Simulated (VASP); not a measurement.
# Li3Ga2 (R-3m) in VASP: notebook

One crystal, Li3Ga2, is run at these levels: PBEsol+D3(BJ), LDA, PBEsol; tasks: single point.

Program: VASP 6.6.1. These are calculated values, not measurements. Logs are shortened: lines on timing, memory, paths and dates and some standing lists are left out, and cuts for length are marked.

## (1) Starting point

Symmetry: R-3m, No. 166, trigonal system. The conventional cell has a = 4.202 Å, b = 4.202 Å, c = 13.316 Å, α = 90.00°, β = 90.00°, γ = 120.00°. Li (site symmetry 3m) is surrounded by 4 Ga at 2.56 to 2.67 Å and 4 Li at 2.57 to 2.60 Å. Li (site symmetry -3m) is surrounded by 6 Li at 2.60 Å and 8 Ga at 2.70 to 2.99 Å. Around Ga (site symmetry 3m) lie 5 Li at 2.56 to 2.70 Å and 3 Ga at 2.61 Å.

## (2) Single point, PBEsol+D3(BJ)

INCAR

```
PREC = Accurate
ENCUT = 520
EDIFF = 1E-6
ISMEAR = 0
SIGMA = 0.1
LREAL = False
LASPH = True
NELM = 80
ALGO = Normal
ISIF = 2
LWAVE = False
LCHARG = True
GGA = PS
IVDW = 12
LELF = True
LVHAR = True
NBANDS = 26
```

KPOINTS

```
Automatic mesh
0
Gamma
  6 6 6
```

POSCAR

```
Li3Ga2
1.0
    2.1012243601      1.2131422902      4.4387396586
   -2.1012243601      1.2131422902      4.4387396586
    0.0000000000     -2.4262850595      4.4387395276
Li Ga
3 2
Direct
    0.4033367171      0.4033367171      0.4033367171
    0.5966632829      0.5966632829      0.5966632829
    0.0000000000      0.0000000000      0.0000000000
    0.7975183041      0.7975183041      0.7975183041
    0.2024816959      0.2024816959      0.2024816959
```

Potentials or basis: VASP PAW PBE potentials, release 64 (Li_sv, Ga_d).

Run with:

```sh
cat potpaw_PBE.64/Li_sv/POTCAR potpaw_PBE.64/Ga_d/POTCAR > POTCAR
mpirun -np 1 vasp_std > vasp.out
```

OUTCAR:

```text
PREC = Accurate
   ENCUT = 520
   EDIFF = 1E-6
   ISMEAR = 0
   LREAL = False
   LASPH = True
   NELM = 80
   ISIF = 2
   GGA = PS
   IVDW = 12
 IVDW          = 12

 ion  position               nearest neighbor table
   1  0.403  0.403  0.403-   4 2.56   4 2.56   4 2.56   2 2.57   3 2.60   3 2.60   3 2.60   5 2.67

   2  0.597  0.597  0.597-   5 2.56   5 2.56   5 2.56   1 2.57   3 2.60   3 2.60   3 2.60   4 2.67

   3  0.000  0.000  0.000-   2 2.60   1 2.60   2 2.60   2 2.60   1 2.60   1 2.60   5 2.70   4 2.70

   4  0.798  0.798  0.798-   1 2.56   1 2.56   1 2.56   5 2.61   5 2.61   5 2.61   2 2.67   3 2.70

   5  0.202  0.202  0.202-   2 2.56   2 2.56   2 2.56   4 2.61   4 2.61   4 2.61   1 2.67   3 2.70

  LATTYP: Found a trigonal (rhomboedric) cell.
 ALAT       =     5.0585835749
 COS(alpha) =     0.6549222238

  Lattice vectors:

 A1 = (   2.1012243601,   1.2131422902,   4.4387396586)
 A2 = (  -2.1012243601,   1.2131422902,   4.4387396586)
 A3 = (   0.0000000000,  -2.4262850595,   4.4387395276)

Analysis of symmetry for initial positions (statically):
=====================================================================
 Subroutine PRICEL returns:
 Original cell was already a primitive cell.

 Routine SETGRP: Setting up the symmetry group for a
 trigonal (rhombohedral) supercell.

 Subroutine GETGRP returns: Found 12 space group operations
 (whereof 12 operations were pure point group operations)
 out of a pool of 12 trial point group operations.

The static configuration has the point symmetry D_3d.

Analysis of symmetry for dynamics (positions and initial velocities):
=====================================================================
 Subroutine PRICEL returns:
 Original cell was already a primitive cell.

 Routine SETGRP: Setting up the symmetry group for a
 trigonal (rhombohedral) supercell.

 Subroutine GETGRP returns: Found 12 space group operations
 (whereof 12 operations were pure point group operations)
 out of a pool of 12 trial point group operations.

The dynamic configuration has the point symmetry D_3d.

 Subroutine INISYM returns: Found 12 space group operations
 (whereof 12 operations are pure point group operations),
 and found     1 'primitive' translations

----------------------------------------------------------------------------------------

                                     Primitive cell

  volume of cell :      67.8883

  direct lattice vectors                    reciprocal lattice vectors
     2.101224360  1.213142290  4.438739659     0.237956503  0.137384248  0.075096398
    -2.101224360  1.213142290  4.438739659    -0.237956503  0.137384248  0.075096398
     0.000000000 -2.426285060  4.438739528     0.000000000 -0.274768504  0.075096383

  length of vectors
     5.058583575  5.058583575  5.058583575     0.284845919  0.284845919  0.284845919

  position of ions in fractional coordinates (direct lattice)
     0.403336717  0.403336717  0.403336717
     0.596663283  0.596663283  0.596663283
     0.000000000  0.000000000  0.000000000
     0.797518304  0.797518304  0.797518304
     0.202481696  0.202481696  0.202481696

  ion indices of the primitive-cell ions
   primitive index   ion index
                 1           1
                 2           2
                 3           3
                 4           4
                 5           5

----------------------------------------------------------------------------------------

 KPOINTS: Automatic mesh

Automatic generation of k-mesh.
 Grid dimensions read from file:
 generate k-points for:    6    6    6

 Generating k-lattice:

  Cartesian coordinates                     Fractional coordinates (reciprocal lattice)
     0.039659417  0.022897375  0.012516066     0.166666667 -0.000000000 -0.000000000
    -0.039659417  0.022897375  0.012516066    -0.000000000  0.166666667 -0.000000000
     0.000000000 -0.045794751  0.012516064     0.000000000  0.000000000  0.166666667

  Length of vectors
     0.047474320  0.047474320  0.047474320

  Shift w.r.t. Gamma in fractional coordinates (k-lattice)
     0.000000000  0.000000000  0.000000000

 Subroutine IBZKPT returns following result:
 ===========================================

 Found     32 irreducible k-points:

 Following reciprocal coordinates:
            Coordinates               Weight
  0.000000  0.000000  0.000000      1.000000
  0.166667 -0.000000  0.000000      6.000000
  0.333333 -0.000000 -0.000000      6.000000
  0.500000 -0.000000  0.000000      3.000000
  0.166667  0.166667  0.000000      6.000000
  0.333333  0.166667  0.000000     12.000000
[... 16 lines left out ...]
  0.500000  0.500000  0.166667      6.000000
 -0.333333  0.500000  0.166667     12.000000
 [... further k-points ...]
   k-points           NKPTS =     32   k-points in BZ     NKDIM =     32   number of bands    NBANDS=     26
   number of dos      NEDOS =    301   number of ions     NIONS =      5
   total plane-waves  NPLWV =  64000
   dimension x,y,z NGX =    40 NGY =   40 NGZ =   40
   dimension x,y,z NGXF=    80 NGYF=   80 NGZF=   80
   ions per type =               3   2
   NGX,Y,Z   is equivalent  to a cutoff of  13.15, 13.15, 13.15 a.u.
   NGXF,Y,Z  is equivalent  to a cutoff of  26.29, 26.29, 26.29 a.u.
 SYSTEM =  unknown system
   PREC   = accura    normal or accurate (medium, high low for compatibility)
   ISTART =      0    job   : 0-new  1-cont  2-samecut
   ICHARG =      2    charge: 1-file 2-atom 10-const
   ISPIN  =      1    spin polarized calculation?
   LNONCOLLINEAR =      F non collinear calculations
   LSORBIT =      F    spin-orbit coupling
   LASPH  =      T    aspherical Exc in radial PAW
   ENCUT  =  520.0 eV  38.22 Ry    6.18 a.u.   9.41  9.41  9.41*2*pi/ulx,y,z
   NELM   =     80;   NELMIN=  2; NELMDL= -5     # of ELM steps
   EDIFF  = 0.1E-05   stopping-criterion for ELM
   LREAL  =      F    real-space projection
   EDIFFG = 0.1E-04   stopping-criterion for IOM
   NSW    =      0    number of steps for IOM
   IBRION =     -1    ionic relax: 0-MD 1-quasi-New 2-CG
   NFREE  =      0    steps in history (QN), initial steepest desc. (CG)
   ISIF   =      2    stress and relaxation
   ISYM   =      2    0-nonsym 1-usesym 2-fastsym
   POTIM  = 0.5000    time-step for ionic-motion
   TEBEG  =    0.0;   TEEND  =   0.0 temperature during run
   PSTRESS=    0.0 pullay stress
   NELECT =      35.0000    total number of electrons
   NUPDOWN=      -1.0000    fix difference up-down
   EMIN   =  10.00;   EMAX   =-10.00  energy-range for DOS
   EFERMI =   0.00;   METHOD = LEGACY
   ISMEAR =     0;   SIGMA  =   0.10  broadening in eV -4-tet -1-fermi 0-gaus
   EFERMI_NEDOS =   21; number of points for ismear=-14 and -15
   IALGO  =     38    algorithm
   IMIX   =      4    mixing-type and parameters
     AMIX     =   0.40;   BMIX     =  1.00
     AMIX_MAG =   1.60;   BMIX_MAG =  1.00
  volume/ion in A,a.u.               =      13.58        91.63
  Fermi-wavevector in a.u.,A,eV,Ry     =   1.312701  2.480645 23.445338  1.723184
  Thomas-Fermi vector in A             =   2.443075
   LORBIT       =      0    0 simple, 1 ext, 2 COOP (PROOUT), +10 PAW based schemes
   GGA     = PS    functional components
   LHFCALC =     F    Hartree Fock is set to
   AEXX    =    0.0000 exact exchange contribution
   IVDW    =    12    specifies the selected vdW correction
   LEPSILON=     F    determine dielectric tensor
   LRPA    =     F    only Hartree local field effects (RPA)
 non-spin polarized calculation
 Gauss-broadening in eV      SIGMA  =   0.10
  energy-cutoff  :      520.00
  volume of cell :       67.89
 maximum number of plane-waves:      1841
 NGX is ok and might be reduce to    40
   NGX = 19   NGY = 19   NGZ = 19

 number of electron      35.0000005 magnetization

 Free energy of the ion-electron system (eV)
  ---------------------------------------------------
  ext. energy  EPLUGINS =         0.00000000
  ---------------------------------------------------
  free energy    TOTEN  =       -14.23012271 eV

  energy without entropy =      -14.22632312  energy(sigma->0) =      -14.22822291

 E-fermi :   4.4188     XC(G=0): -10.1116

 val. band max:        4.3980602103   @ k =   0.1667  -0.0000   0.0000
 cond. band min:       4.5895560888   @ k =  -0.3333   0.3333   0.1667
 fundamental gap:      0.1914958785
 Fermi energy:         4.4188302293

 k-point     1 :       0.0000    0.0000    0.0000
  band No.  band energies     occupation
      1     -41.1066      2.00000
      2     -40.9018      2.00000
      3     -40.8774      2.00000
      4     -10.4180      2.00000
      5     -10.4180      2.00000
      6     -10.3390      2.00000
[... 18 lines left out ...]
     25       9.8715      0.00000
     26      10.8157      0.00000

 k-point     2 :       0.1667   -0.0000    0.0000
  band No.  band energies     occupation
      1     -41.1048      2.00000
      2     -40.9027      2.00000
      3     -40.8781      2.00000
      4     -10.4242      2.00000
      5     -10.4189      2.00000
      6     -10.3270      2.00000
[... 18 lines left out ...]
     25      11.6353      0.00000
     26      12.2130      0.00000

 k-point     3 :       0.3333   -0.0000   -0.0000
  band No.  band energies     occupation
      1     -41.1011      2.00000
      2     -40.9047      2.00000
      3     -40.8794      2.00000
      4     -10.4247      2.00000
      5     -10.4029      2.00000
      6     -10.3208      2.00000
[... 572 lines left out ...]
 k-point    23 :       0.5000    0.5000    0.1667
  band No.  band energies     occupation
      1     -41.1009      2.00000
      2     -40.9004      2.00000
      3     -40.8838      2.00000
      4     -10.4250      2.00000
      5     -10.3997      2.00000
      6     -10.3187      2.00000
[... 18 lines left out ...]
     25      11.9366      0.00000
     26      12.8745      0.00000

 k-point    24 :      -0.3333    0.5000    0.1667
  band No.  band energies     occupation
      1     -41.0992      2.00000
      2     -40.9017      2.00000
      3     -40.8840      2.00000
      4     -10.4405      2.00000
      5     -10.3675      2.00000
      6     -10.3175      2.00000
[... 18 lines left out ...]
     25      13.1785      0.00000
     26      14.3900      0.00000

 [... further k-points ...]

------------------------ aborting loop because EDIFF is reached ----------------------------------------

 Edisp (eV)   -1.44176

 E8    (eV) :    -0.9612

  FORCE on cell =-STRESS in cart. coord.  units (eV):
  Direction    XX          YY          ZZ          XY          YZ          ZX
  --------------------------------------------------------------------------------------
  -------------------------------------------------------------------------------------
  Total       0.00021     0.00021     0.00381     0.00000    -0.00000     0.00000
  in kB       0.00501     0.00501     0.08999     0.00000    -0.00000     0.00000
  external pressure =        0.03 kB  Pullay stress =        0.00 kB

 VOLUME and BASIS-vectors are now :
 -----------------------------------------------------------------------------
  energy-cutoff  :      520.00
  volume of cell :       67.89
      direct lattice vectors                 reciprocal lattice vectors
     2.101224360  1.213142290  4.438739659     0.237956503  0.137384248  0.075096398
    -2.101224360  1.213142290  4.438739659    -0.237956503  0.137384248  0.075096398
     0.000000000 -2.426285060  4.438739528     0.000000000 -0.274768504  0.075096383

 POSITION                                       TOTAL-FORCE (eV/Angst)
 -----------------------------------------------------------------------------------
      0.00000     -0.00000      5.37092         0.000000     -0.000000      0.000303
      0.00000     -0.00000      7.94530         0.000000      0.000000     -0.000303
      0.00000      0.00000      0.00000         0.000000     -0.000000      0.000000
      0.00000     -0.00000     10.61993         0.000000      0.000000     -0.000170
      0.00000     -0.00000      2.69629         0.000000     -0.000000      0.000170
 -----------------------------------------------------------------------------------
    total drift:                                0.000000      0.000000     -0.000000

  FREE ENERGIE OF THE ION-ELECTRON SYSTEM (eV)
  ---------------------------------------------------
  free  energy   TOTEN  =       -15.6718838144 eV

  energy  without entropy=      -15.6680842255  energy(sigma->0) =      -15.66998402
```

Wall time 56 s (1 thread of Intel Xeon Platinum 8488C (Sapphire Rapids), shared host); peak memory 0.26 GiB.

What came out:

```yaml
Free_energy: -15.6719 eV
Band_gap_on_the_k_mesh: none (metal or under the smearing width)
Dispersion_energy_per_atom: -0.288 eV
```

Caveat: the cutoff is under 1.25 times the usual one of these potentials, so pressure, stress and relaxed cells hold a basis-set (Pulay) error; the PAW data sets were made with another functional, which shifts forces and pressure a little; pairwise dispersion overbinds metals, which lowers pressure and volume.

## (3) Single point, LDA

This run uses another cell than the first one, of 13.82 Å³/atom, 1.018 times its volume.

INCAR

```
SYSTEM = Li3Ga2
PREC = Accurate
ENCUT = 520
EDIFF = 1E-6
ISMEAR = 0
SIGMA = 0.1
LREAL = .FALSE.
LASPH = .TRUE.
NELM = 60
ALGO = Normal
ISIF = 2
LWAVE = .FALSE.
LCHARG = .FALSE.
GGA = CA
NBANDS = 26
```

KPOINTS

```
regular mesh
0
G
  6 6 6
  0 0 0
```

POSCAR

```
Li3Ga2
1.0
    2.1107849935      1.2186621231      4.4757937207
   -2.1107849935      1.2186621231      4.4757937207
    0.0000000000     -2.4373247294      4.4757935891
Li Ga
3 2
Direct
    0.4035673798      0.4035673798      0.4035673798
    0.5964326202      0.5964326202      0.5964326202
    0.0000000000      0.0000000000      0.0000000000
    0.7980003398      0.7980003398      0.7980003398
    0.2019996602      0.2019996602      0.2019996602
```

Potentials or basis: VASP PAW LDA potentials, release 64 (Li_sv, Ga_d).

Run with:

```sh
cat potpaw_LDA.64/Li_sv/POTCAR potpaw_LDA.64/Ga_d/POTCAR > POTCAR
mpirun -np 1 vasp_std > vasp.out
```

It took 52 s on 1 thread of Intel Xeon Platinum 8488C (Sapphire Rapids), shared host; peak memory 0.21 GiB.

It converged, with:

- Free energy: -15.2427 eV
- Band gap on the k mesh: none (metal or under the smearing width)

Levels at points of the mesh, in eV from the Fermi level:
```csv
k point,band 15,band 16,band 17,band 18,band 19,band 20
"(0.00, 0.00, 0.00)",-2.25,-0.89,0.72,0.72,1.67,2.60
"(0.50, 0.00, 0.00)",-6.09,-2.11,-1.05,1.16,1.39,1.41
"(0.50, 0.50, 0.00)",-5.55,-2.68,-2.07,-1.72,1.52,5.77
"(0.50, 0.50, 0.50)",-4.95,0.61,0.61,1.64,1.64,1.95
```

Caveat: the cutoff is under 1.25 times the usual one of these potentials, so pressure, stress and relaxed cells hold a basis-set (Pulay) error.

## (4) Single point, PBEsol

This run uses another cell than the first one, of 14.57 Å³/atom, 1.073 times its volume.

INCAR

```
  PREC = Accurate
  ENCUT = 520
  EDIFF = 1E-6
  ISMEAR = 0
  SIGMA = 0.1
  LREAL = F
  LASPH = T
  NELM = 80
  ALGO = Normal
  ISIF = 2
  LWAVE = F
  LCHARG = F
  GGA = PS
  NBANDS = 26
```

KPOINTS

```
regular mesh
0
Gamma
  6 6 6
```

POSCAR

```
Li3Ga2
1.0
    2.1471587573      1.2396625223      4.5626845623
   -2.1471587573      1.2396625223      4.5626845623
    0.0000000000     -2.4793255372      4.5626844285
Li Ga
3 2
Direct
    0.4034838721      0.4034838721      0.4034838721
    0.5965161279      0.5965161279      0.5965161279
    0.0000000000      0.0000000000      0.0000000000
    0.7984964563      0.7984964563      0.7984964563
    0.2015035437      0.2015035437      0.2015035437
```

Potentials or basis: VASP PAW PBE potentials, release 64 (Li_sv, Ga_d).

Run with:

```sh
cat potpaw_PBE.64/Li_sv/POTCAR potpaw_PBE.64/Ga_d/POTCAR > POTCAR
mpirun -np 1 vasp_std > vasp.out
```

It took 57 s on 1 thread of Intel Xeon Platinum 8488C (Sapphire Rapids), shared host; peak memory 0.26 GiB.

Results (log left out):

* Free energy: -14.2845 eV
* Band gap on the k mesh: none (metal or under the smearing width)

Forces on the atoms (eV/Å):
```
Li   0.000  0.000  0.000
Li   0.000  0.000  0.000
Li   0.000  0.000  0.000
Ga   0.000  0.000 -0.003
Ga   0.000  0.000  0.003
```

Levels at points of the mesh, in eV from the Fermi level:
```csv
k point,band 15,band 16,band 17,band 18,band 19,band 20
"(0.00, 0.00, 0.00)",-2.26,-0.89,0.68,0.68,1.48,2.54
"(0.50, 0.00, 0.00)",-5.98,-2.02,-1.03,1.05,1.25,1.40
"(0.50, 0.50, 0.00)",-5.46,-2.64,-1.98,-1.69,1.36,5.60
"(0.50, 0.50, 0.50)",-4.88,0.56,0.56,1.62,1.62,1.67
```

Caveat: the cutoff is under 1.25 times the usual one of these potentials, so pressure, stress and relaxed cells hold a basis-set (Pulay) error; the PAW data sets were made with another functional, which shifts forces and pressure a little.

## (5) Summary

| level | potentials or basis | cell | gap on the mesh (eV) |
| --- | --- | --- | --- |
| PBEsol+D3(BJ) | VASP PAW PBE potentials, release 64 (Li_sv, Ga_d) | R-3m, 13.58 Å³/atom | none |
| LDA | VASP PAW LDA potentials, release 64 (Li_sv, Ga_d) | R-3m, 13.82 Å³/atom | none |
| PBEsol | VASP PAW PBE potentials, release 64 (Li_sv, Ga_d) | R-3m, 14.57 Å³/atom | none |

Alike in all rows: task single point; no spin polarisation; k mesh 6 × 6 × 6; cutoff (eV) 520; smearing gaussian 0.1 eV.

Caveats: the cutoff is under 1.25 times the usual one of these potentials, so pressure, stress and relaxed cells hold a basis-set (Pulay) error; the PAW data sets were made with another functional, which shifts forces and pressure a little (some runs); pairwise dispersion overbinds metals, which lowers pressure and volume (some runs).

Total energies depend on the potentials used, so only differences within one code and one set of settings carry meaning.
